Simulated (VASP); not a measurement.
# LaMnIn (P-6m2) in VASP: reference runs

How does LaMnIn come out in PBE? The cell is run as given and disturbed, then over a range of volumes.

Program: VASP 6.6.1. These are calculated values, not measurements. Logs are shortened: lines on timing, memory, paths and dates and some standing lists are left out, and cuts for length are marked.

**1. The crystal as given**

Symmetry: P-6m2, No. 187, hexagonal system. Conventional cell: a = 4.593 Å, b = 4.593 Å, c = 4.097 Å, α = 90.00°, β = 90.00°, γ = 120.00°. La (site symmetry -6m2) has 6 Mn at 3.35 Å and 6 In at 3.35 Å as nearest neighbours. In (site symmetry -6m2) is surrounded by 3 Mn at 2.65 Å. Mn (site symmetry -6m2) is surrounded by 3 In at 2.65 Å.

The cell comes from a database or a generator and needn't be the stable form of this composition.

**2. Single point, PBE, collinear spin, ferromagnetic start**

INCAR reads:

```
PREC     = Accurate       # precision mode
ENCUT    = 520            # plane-wave cutoff, eV
EDIFF    = 1E-7           # SCF threshold, eV
ISMEAR   = -1             # smearing method
SIGMA    = 0.05           # smearing width, eV
LREAL    = False          # projectors in reciprocal space
LASPH    = True           # aspherical terms in the spheres
NELM     = 120            # most SCF steps
ALGO     = Normal         # electronic algorithm
ISIF     = 2              # what is computed and relaxed
LWAVE    = False          # write WAVECAR
LCHARG   = False          # write CHGCAR
ISPIN    = 2              # spin polarisation
MAGMOM   = 0 0 4          # initial moments
LORBIT   = 11             # projections on sites
LMAXMIX  = 6              # l up to which the mixer works
GGA      = PE             # functional
NBANDS   = 30             # bands
```

KPOINTS reads:

```
regular mesh
0
Gamma
  7 7 7
```

POSCAR reads:

```
LaMnIn
1.0
    4.5933407550      0.0000000000      0.0000000000
   -2.2966703775      3.9779497821      0.0000000000
    0.0000000000      0.0000000000      4.0965590000
La In Mn
1 1 1
Direct
    0.0000000000      0.0000000000      0.0000000000
    0.3333333333      0.6666666667      0.5000000000
    0.6666666667      0.3333333333      0.5000000000
```

Potentials or basis: VASP PAW PBE potentials, release 64 (La, In_d, Mn_pv).

The run is started by

```bash
cat potpaw_PBE.64/La/POTCAR potpaw_PBE.64/In_d/POTCAR potpaw_PBE.64/Mn_pv/POTCAR > POTCAR
mpirun -np 1 vasp_std > vasp.out
```

OUTCAR:

```text
PREC = Accurate
   ENCUT = 520
   EDIFF = 1E-7
   ISMEAR = -1
   LREAL = False
   LASPH = True
   NELM = 120
   ISIF = 2
   ISPIN = 2
   LORBIT = 11
   GGA = PE

 ion  position               nearest neighbor table
   1  0.000  0.000  0.000-   2 3.35   3 3.35   2 3.35   3 3.35   3 3.35   3 3.35   2 3.35   2 3.35
                             3 3.35   3 3.35   2 3.35   2 3.35
   2  0.333  0.667  0.500-   3 2.65   3 2.65   3 2.65   1 3.35   1 3.35   1 3.35   1 3.35   1 3.35
                             1 3.35
   3  0.667  0.333  0.500-   2 2.65   2 2.65   2 2.65   1 3.35   1 3.35   1 3.35   1 3.35   1 3.35
                             1 3.35

  LATTYP: Found a hexagonal cell.
 ALAT       =     4.5933407550
 C/A-ratio  =     0.8918473979

  Lattice vectors:

 A1 = (   4.5933407550,   0.0000000000,   0.0000000000)
 A2 = (  -2.2966703775,   3.9779497821,   0.0000000000)
 A3 = (   0.0000000000,   0.0000000000,   4.0965590000)

Analysis of symmetry for initial positions (statically):
=====================================================================
 Subroutine PRICEL returns:
 Original cell was already a primitive cell.

 Routine SETGRP: Setting up the symmetry group for a
 hexagonal supercell.

 Subroutine GETGRP returns: Found 12 space group operations
 (whereof 12 operations were pure point group operations)
 out of a pool of 24 trial point group operations.

The static configuration has the point symmetry D_3h.

Analysis of symmetry for dynamics (positions and initial velocities):
=====================================================================
 Subroutine PRICEL returns:
 Original cell was already a primitive cell.

 Routine SETGRP: Setting up the symmetry group for a
 hexagonal supercell.

 Subroutine GETGRP returns: Found 12 space group operations
 (whereof 12 operations were pure point group operations)
 out of a pool of 24 trial point group operations.

The dynamic configuration has the point symmetry D_3h.

Analysis of structural, dynamic, and magnetic symmetry:
=====================================================================
 Subroutine PRICEL returns:
 Original cell was already a primitive cell.

 Routine SETGRP: Setting up the symmetry group for a
 hexagonal supercell.

 Subroutine GETGRP returns: Found 12 space group operations
 (whereof 12 operations were pure point group operations)
 out of a pool of 24 trial point group operations.

The overall configuration has the point symmetry D_3h.

 Subroutine INISYM returns: Found 12 space group operations
 (whereof 12 operations are pure point group operations),
 and found     1 'primitive' translations

----------------------------------------------------------------------------------------

                                     Primitive cell

  volume of cell :      74.8526

  direct lattice vectors                    reciprocal lattice vectors
     4.593340755  0.000000000  0.000000000     0.217706470  0.125692889  0.000000000
    -2.296670377  3.977949782  0.000000000     0.000000000  0.251385778  0.000000000
     0.000000000  0.000000000  4.096559000     0.000000000  0.000000000  0.244107311

  length of vectors
     4.593340755  4.593340755  4.096559000     0.251385778  0.251385778  0.244107311

  position of ions in fractional coordinates (direct lattice)
     0.000000000  0.000000000  0.000000000
     0.333333333  0.666666667  0.500000000
     0.666666667  0.333333333  0.500000000

  ion indices of the primitive-cell ions
   primitive index   ion index
                 1           1
                 2           2
                 3           3

----------------------------------------------------------------------------------------

 KPOINTS: regular mesh

Automatic generation of k-mesh.
 Grid dimensions read from file:
 generate k-points for:    7    7    7

 Generating k-lattice:

  Cartesian coordinates                     Fractional coordinates (reciprocal lattice)
     0.031100924  0.017956127  0.000000000     0.142857143  0.000000000  0.000000000
     0.000000000  0.035912254  0.000000000     0.000000000  0.142857143  0.000000000
     0.000000000  0.000000000  0.034872473     0.000000000  0.000000000  0.142857143

  Length of vectors
     0.035912254  0.035912254  0.034872473

  Shift w.r.t. Gamma in fractional coordinates (k-lattice)
     0.000000000  0.000000000  0.000000000

 Subroutine IBZKPT returns following result:
 ===========================================

 Found     32 irreducible k-points:

 Following reciprocal coordinates:
            Coordinates               Weight
  0.000000  0.000000  0.000000      1.000000
  0.142857 -0.000000  0.000000      6.000000
  0.285714 -0.000000  0.000000      6.000000
  0.428571 -0.000000  0.000000      6.000000
  0.142857  0.142857  0.000000      6.000000
  0.285714  0.142857  0.000000     12.000000
[... 16 lines left out ...]
  0.428571  0.142857  0.285714     12.000000
  0.285714  0.285714  0.285714     12.000000
 [... further k-points ...]
   k-points           NKPTS =     32   k-points in BZ     NKDIM =     32   number of bands    NBANDS=     30
   number of dos      NEDOS =    301   number of ions     NIONS =      3
   total plane-waves  NPLWV =  38880
   dimension x,y,z NGX =    36 NGY =   36 NGZ =   30
   dimension x,y,z NGXF=    72 NGYF=   72 NGZF=   60
   ions per type =               1   1   1
   NGX,Y,Z   is equivalent  to a cutoff of  13.03, 13.03, 12.17 a.u.
   NGXF,Y,Z  is equivalent  to a cutoff of  26.06, 26.06, 24.35 a.u.
 SYSTEM =  unknown system
   PREC   = accura    normal or accurate (medium, high low for compatibility)
   ISTART =      0    job   : 0-new  1-cont  2-samecut
   ICHARG =      2    charge: 1-file 2-atom 10-const
   ISPIN  =      2    spin polarized calculation?
   LNONCOLLINEAR =      F non collinear calculations
   LSORBIT =      F    spin-orbit coupling
   LASPH  =      T    aspherical Exc in radial PAW
   ENCUT  =  520.0 eV  38.22 Ry    6.18 a.u.   8.54  8.54  7.62*2*pi/ulx,y,z
   NELM   =    120;   NELMIN=  2; NELMDL= -5     # of ELM steps
   EDIFF  = 0.1E-06   stopping-criterion for ELM
   LREAL  =      F    real-space projection
   EDIFFG = 0.1E-05   stopping-criterion for IOM
   NSW    =      0    number of steps for IOM
   IBRION =     -1    ionic relax: 0-MD 1-quasi-New 2-CG
   NFREE  =      0    steps in history (QN), initial steepest desc. (CG)
   ISIF   =      2    stress and relaxation
   ISYM   =      2    0-nonsym 1-usesym 2-fastsym
   POTIM  = 0.5000    time-step for ionic-motion
   TEBEG  =    0.0;   TEEND  =   0.0 temperature during run
   PSTRESS=    0.0 pullay stress
   NELECT =      37.0000    total number of electrons
   NUPDOWN=      -1.0000    fix difference up-down
   EMIN   =  10.00;   EMAX   =-10.00  energy-range for DOS
   EFERMI =   0.00;   METHOD = LEGACY
   ISMEAR =    -1;   SIGMA  =   0.05  broadening in eV -4-tet -1-fermi 0-gaus
   EFERMI_NEDOS =   21; number of points for ismear=-14 and -15
   IALGO  =     38    algorithm
   IMIX   =      4    mixing-type and parameters
     AMIX     =   0.40;   BMIX     =  1.00
     AMIX_MAG =   1.60;   BMIX_MAG =  1.00
  volume/ion in A,a.u.               =      24.95       168.38
  Fermi-wavevector in a.u.,A,eV,Ry     =   1.294413  2.446087 22.796645  1.675506
  Thomas-Fermi vector in A             =   2.425998
   LORBIT       =     11    0 simple, 1 ext, 2 COOP (PROOUT), +10 PAW based schemes
   GGA     = PE    functional components
   LHFCALC =     F    Hartree Fock is set to
   AEXX    =    0.0000 exact exchange contribution
   IVDW    =     0    specifies the selected vdW correction
   LEPSILON=     F    determine dielectric tensor
   LRPA    =     F    only Hartree local field effects (RPA)
 spin polarized calculation
  energy-cutoff  :      520.00
  volume of cell :       74.85
 maximum number of plane-waves:      2049
 NGX is ok and might be reduce to    36
   NGX = 17   NGY = 17   NGZ = 15

 number of electron      37.0000018 magnetization       3.1663190

 Free energy of the ion-electron system (eV)
  ---------------------------------------------------
  ext. energy  EPLUGINS =         0.00000000
  ---------------------------------------------------
  free energy    TOTEN  =       -16.59212585 eV

  energy without entropy =      -16.57662632  energy(sigma->0) =      -16.58437609

 E-fermi :   7.9144     XC(G=0): -10.4366

 val. band max:        7.8927654812   @ k =   0.4286   0.1429   0.4286
 cond. band min:       7.9584098711   @ k =   0.2857   0.2857   0.2857
 fundamental gap:      0.0656443899
 Fermi energy:         7.9144450976

 spin component 1

 k-point     1 :       0.0000    0.0000    0.0000
  band No.  band energies     occupation
      1     -42.0049      1.00000
      2     -42.0049      1.00000
      3     -41.9487      1.00000
      4     -24.6100      1.00000
      5      -8.3052      1.00000
      6      -8.3052      1.00000
[... 781 lines left out ...]
     29      10.2722      0.00000
     30      11.5587      0.00000

 [... further k-points ...]

 spin component 2

 k-point     1 :       0.0000    0.0000    0.0000
  band No.  band energies     occupation
      1     -38.2762      1.00000
      2     -38.2762      1.00000
      3     -38.2259      1.00000
      4     -24.7009      1.00000
      5      -8.4312      1.00000
      6      -8.4312      1.00000
[... 781 lines left out ...]
     29      10.3180      0.00000
     30      11.4582      0.00000

 [... further k-points ...]

------------------------ aborting loop because EDIFF is reached ----------------------------------------

  FORCE on cell =-STRESS in cart. coord.  units (eV):
  Direction    XX          YY          ZZ          XY          YZ          ZX
  --------------------------------------------------------------------------------------
  -------------------------------------------------------------------------------------
  Total        2.9333240      2.9333240      1.0516860      0.0000000     -0.0000000      0.0000000
  in kB       62.7860914     62.7860914     22.5107262      0.0000000     -0.0000000      0.0000000
  external PRESSURE =      49.3609696 kB  Pullay stress =       0.0000000 kB

 VOLUME and BASIS-vectors are now :
 -----------------------------------------------------------------------------
  energy-cutoff  :      520.00
  volume of cell :       74.85
      direct lattice vectors                 reciprocal lattice vectors
     4.593340755  0.000000000  0.000000000     0.217706470  0.125692889  0.000000000
    -2.296670377  3.977949782  0.000000000     0.000000000  0.251385778  0.000000000
     0.000000000  0.000000000  4.096559000     0.000000000  0.000000000  0.244107311

 POSITION                                       TOTAL-FORCE (eV/Angst)
 -----------------------------------------------------------------------------------
      0.00000      0.00000      0.00000        -0.000000      0.000000      0.000000
     -0.00000      2.65197      2.04828        -0.000000      0.000000      0.000000
      2.29667      1.32598      2.04828         0.000000      0.000000      0.000000
 -----------------------------------------------------------------------------------
    total drift:                               -0.000000      0.000000     -0.000000

  FREE ENERGIE OF THE ION-ELECTRON SYSTEM (eV)
  ---------------------------------------------------
  free  energy   TOTEN  =       -16.5921258504 eV

  energy  without entropy=      -16.5766263197  energy(sigma->0) =      -16.58437609

 total charge

# of ion       s       p       d       f       tot
--------------------------------------------------
    1        2.030   5.633   0.755   0.103   8.521
    2        0.937   0.898   9.822   0.000  11.657
    3        0.354   6.196   4.966   0.000  11.516
--------------------------------------------------
tot          3.320  12.728  15.543   0.103  31.694

 magnetization (x)

# of ion       s       p       d       f       tot
--------------------------------------------------
    1       -0.004  -0.006  -0.160  -0.003  -0.173
    2       -0.008  -0.102   0.015   0.000  -0.095
    3        0.048   0.025   3.501   0.000   3.575
--------------------------------------------------
tot          0.037  -0.083   3.356  -0.003   3.306
```

Run time: 2.6 min. Hardware: 1 thread of Intel Xeon Platinum 8488C (Sapphire Rapids), shared host; peak memory 0.31 GiB.

What came out:

* Free energy: -16.5921 eV
* Pressure: 4.9 GPa
* Band gap on the k mesh: none (metal or under the smearing width)
* Net moment: 3.17 μB per cell
* Site moments: La -0.17; In -0.10; Mn +3.58 μB
* Valence electrons inside the program's atomic spheres: La 8.52; In 11.66; Mn 11.52

**3. Single point, PBE, collinear spin, ferromagnetic start (atoms moved at random, drawn with an rms of 0.05 Å)**

INCAR reads:

```
SYSTEM = LaMnIn
  PREC = Accurate
  ENCUT = 520
  EDIFF = 1E-7
  ISMEAR = -1
  SIGMA = 0.05
  LREAL = .False.
  LASPH = .True.
  NELM = 100
  ALGO = Normal
  ISIF = 2
  LWAVE = .False.
  LCHARG = .False.
  ISPIN = 2
  MAGMOM = 0 0 4
  LORBIT = 11
  LMAXMIX = 6
  GGA = PE
  NBANDS = 30
```

KPOINTS reads:

```
regular mesh
0
Gamma
  7 7 7
  0 0 0
```

POSCAR reads:

```
LaMnIn
1.0
    4.5933407550      0.0000000000      0.0000000000
   -2.2966703775      3.9779497821      0.0000000000
    0.0000000000      0.0000000000      4.0965590000
La In Mn
1 1 1
Direct
   -0.0024220000     -0.0005030000      0.0026030000
    0.3322760000      0.6654120000      0.5078990000
    0.6737150000      0.3373120000      0.4979460000
```

Potentials or basis: VASP PAW PBE potentials, release 64 (La, In_d, Mn_pv).

The run is started by

```bash
cat potpaw_PBE.64/La/POTCAR potpaw_PBE.64/In_d/POTCAR potpaw_PBE.64/Mn_pv/POTCAR > POTCAR
mpirun -np 1 vasp_std > vasp.out
```

Wall time 12 min (1 thread of Intel Xeon Platinum 8488C (Sapphire Rapids), shared host); peak memory 0.73 GiB.

Results (log left out):

| Item | Value |
| --- | --- |
| Free energy | -16.5869 eV |
| Pressure | 5.0 GPa |
| Largest force | 0.237 eV/Å |
| Band gap on the k mesh | none (metal or under the smearing width) |
| Net moment | 3.17 μB per cell |
| Site moments | La -0.17; In -0.10; Mn +3.57 μB |
| Valence electrons inside the program's atomic spheres | La 8.52; In 11.66; Mn 11.52 |

Forces in eV/Å, atoms in the order of the input:
```
La   0.059  0.007  0.036
In   0.128  0.134 -0.074
Mn  -0.188 -0.140  0.038
```

Stress tensor (GPa, compression positive):
```
6.64 0.50 0.02
0.50 5.97 0.01
0.02 0.01 2.26
```

Levels at points of the mesh, in eV from the Fermi level:
Spin up:
| k point | band 18 | band 19 | band 20 | band 21 | band 22 | band 23 |
| --- | --- | --- | --- | --- | --- | --- |
| (0.00, 0.00, 0.00) | -2.47 | -0.05 | 0.00 | 0.56 | 1.45 | 1.71 |
Spin down:
```tsv
k point	band 15	band 16	band 17	band 18	band 19	band 20
(0.00, 0.00, 0.00)	-1.30	-1.27	0.49	0.53	0.77	0.85
```

**4. Equation of state, PBE, collinear spin, ferromagnetic start, 23.45 Å³/atom (volume scaled by 0.94)**

INCAR reads:

```
SYSTEM = LaMnIn
  PREC = Accurate
  ENCUT = 520
  EDIFF = 1E-7
  ISMEAR = -1
  SIGMA = 0.05
  LREAL = .FALSE.
  LASPH = .TRUE.
  NELM = 120
  ALGO = Normal
  ISIF = 2
  LWAVE = .FALSE.
  LCHARG = .FALSE.
  ISPIN = 2
  MAGMOM = 0 0 4
  LORBIT = 11
  LMAXMIX = 6
  GGA = PE
  NBANDS = 30
```

KPOINTS reads:

```
regular mesh
0
G
  7 7 7
  0 0 0
```

POSCAR reads:

```
LaMnIn
1.0
    4.4995727962      0.0000000000      0.0000000000
   -2.2497863981      3.8967443477      0.0000000000
    0.0000000000      0.0000000000      4.0129322899
La In Mn
1 1 1
Direct
    0.0000000000      0.0000000000      0.0000000000
    0.3333333333      0.6666666667      0.5000000000
    0.6666666667      0.3333333333      0.5000000000
```

The run is started by

```bash
cat potpaw_PBE.64/La/POTCAR potpaw_PBE.64/In_d/POTCAR potpaw_PBE.64/Mn_pv/POTCAR > POTCAR
mpirun -np 1 vasp_std > vasp.out
```

Run time: 2.4 min. Hardware: 1 thread of Intel Xeon Platinum 8488C (Sapphire Rapids), shared host; peak memory 0.3 GiB.

It converged, with:

```
Free energy                                           : -16.3835 eV
Pressure                                              : 10.1 GPa
Band gap on the k mesh                                : none (metal or under the smearing width)
Net moment                                            : 3.14 μB per cell
Site moments                                          : La -0.15; In -0.09; Mn +3.47 μB
Valence electrons inside the program's atomic spheres : La 8.58; In 11.73; Mn 11.58
```

**5. Equation of state, PBE, collinear spin, ferromagnetic start, 23.95 Å³/atom (volume scaled by 0.96)**

INCAR reads:

```
ALGO     = Normal         # electronic algorithm
EDIFF    = 1E-7           # SCF threshold, eV
ENCUT    = 520            # plane-wave cutoff, eV
GGA      = PE             # functional
ISIF     = 2              # what is computed and relaxed
ISMEAR   = -1             # smearing method
ISPIN    = 2              # spin polarisation
LASPH    = T              # aspherical terms in the spheres
LCHARG   = F              # write CHGCAR
LMAXMIX  = 6              # l up to which the mixer works
LORBIT   = 11             # projections on sites
LREAL    = F              # projectors in reciprocal space
LWAVE    = F              # write WAVECAR
MAGMOM   = 0 0 4          # initial moments
NBANDS   = 30             # bands
NELM     = 120            # most SCF steps
PREC     = Accurate       # precision mode
SIGMA    = 0.05           # smearing width, eV
```

KPOINTS reads:

```
k-points
0
Gamma
  7 7 7
```

POSCAR reads:

```
LaMnIn
1.0
    4.5312609726      0.0000000000      0.0000000000
   -2.2656304863      3.9241871135      0.0000000000
    0.0000000000      0.0000000000      4.0411933076
La In Mn
1 1 1
Direct
    0.0000000000      0.0000000000      0.0000000000
    0.3333333333      0.6666666667      0.5000000000
    0.6666666667      0.3333333333      0.5000000000
```

The run is started by

```bash
cat potpaw_PBE.64/La/POTCAR potpaw_PBE.64/In_d/POTCAR potpaw_PBE.64/Mn_pv/POTCAR > POTCAR
mpirun -np 1 vasp_std > vasp.out
```

Wall time 2 min (1 thread of Intel Xeon Platinum 8488C (Sapphire Rapids), shared host); peak memory 0.3 GiB.

The run converged. Its results:

```
Free energy                                           : -16.4694 eV
Pressure                                              : 8.2 GPa
Band gap on the k mesh                                : none (metal or under the smearing width)
Net moment                                            : 3.15 μB per cell
Site moments                                          : La -0.16; In -0.09; Mn +3.50 μB
Valence electrons inside the program's atomic spheres : La 8.56; In 11.70; Mn 11.56
```

(Part 1 of 2 ends here.)
